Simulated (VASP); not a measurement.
# Sr2MnSi2O7: pressure against volume scale, fitted and tested on a withheld row

System: Sr2MnSi2O7, 4 Sr, 2 Mn, 4 Si and 14 O in the cell, space group P-42_1m. From the study “Sr2MnSi2O7: structure and properties in VASP”.

Method: LDA, DFT+U (Mn d 3 eV), spin-polarised from a ferromagnetic start; plane waves and PAW (Sr_sv, Mn_pv, Si, O) (VASP 6.6.1). Settings shared by all rows: PAW release LDA 64, 3×3×5 k-mesh, ENCUT 520 eV, ISMEAR 0, SIGMA 0.05 eV, starting moments on Mn, O, Si and Sr, summing to 9.336 μB. The run is spin-polarised, with a total moment of 10.00 μB a cell. Semilocal functionals usually underestimate gaps. Spin-orbit coupling is left out; it would split some degenerate bands. Only the typed magnetic starts were tried, so the magnetic ground state may differ and with it the other results. Only ferromagnetic starts were used, while the crystal orders antiferromagnetically, so what depends on the order belongs to another state. No search among competing phases was made, and a listed structure need not be the one stable at ambient conditions. All values are for a static lattice at zero temperature.

Results; the value marked ? is withheld:

```csv
volume scale,pressure (GPa)
0.94,10.16
0.96,6.40
0.98,3.00
1,?
1.02,-2.79
1.04,-5.24
1.06,-7.49
```

Q: What pressure should the row at volume scale = 1 hold? Fit a suitable law to the other rows.

**Law.** The bulk modulus is B = −dP/d ln V, and it changes with volume, so the pressure is fitted as a parabola in u = ln(V/1). In symbols, P = c0 + c1 u + c2 u², with pressure in GPa.

**Fit.** Least squares on 6 rows gives c0 = -0.043053, c1 = -145.457 and c2 = 310.149.

```csv
volume scale,u,computed,fit,computed − fit
0.94,-0.061875,10.16,10.145,0.015
0.96,-0.040822,6.40,6.412,-0.012
0.98,-0.020203,3.00,3.022,-0.022
1.02,0.019803,-2.79,-2.802,0.012
1.04,0.039221,-5.24,-5.271,0.031
1.06,0.058269,-7.49,-7.466,-0.024
```

At V = 1, where u = 0, the slope gives B = −dP/d ln V = 145 GPa. The fit crosses zero pressure at u = -3.0e-4, V = 0.9997.

Shape and fractional positions are held, so this modulus can lie above that of a cell free to relax.

**Prediction.** At volume scale = 1, u = 0, so the law predicts -0.043 GPa. The computed value is -0.01 GPa, 0.033 above the prediction. The row lies between fitted rows, so this is an interpolation. The miss is 1.6 times the rms residual of the fit, 0.021.

Measured cost of this study's runs, whether or not they are used above (VASP, SCF, LDA+U, spin-polarised, Sr2MnSi2O7, 24 atoms, k-mesh 3×3×5, cutoff 520 eV): 7 runs, 3.6 to 5.1 min each, on 8 MPI ranks of Intel Xeon 6975P-C (Granite Rapids), shared host.

[Lines on the potential files, build, host, timing and source positions are cut from VASP's logs without a mark.]

[Logs are printed without paths, hosts, clocks, repeated set-up lines and the standing remarks that a program may print on its own settings, such as how far it seeks lower states.]

[Hosts, paths, dates, database ids (printed as entryN), source tags and the programs' standing remarks are cut or masked in the printed files.]

[A measured line is paired with the nearest computed mode of its activity, which favours agreement.]

[In band tables of VASP the shares of atoms and orbitals are scaled to a sum of 1 inside the atoms' spheres.]
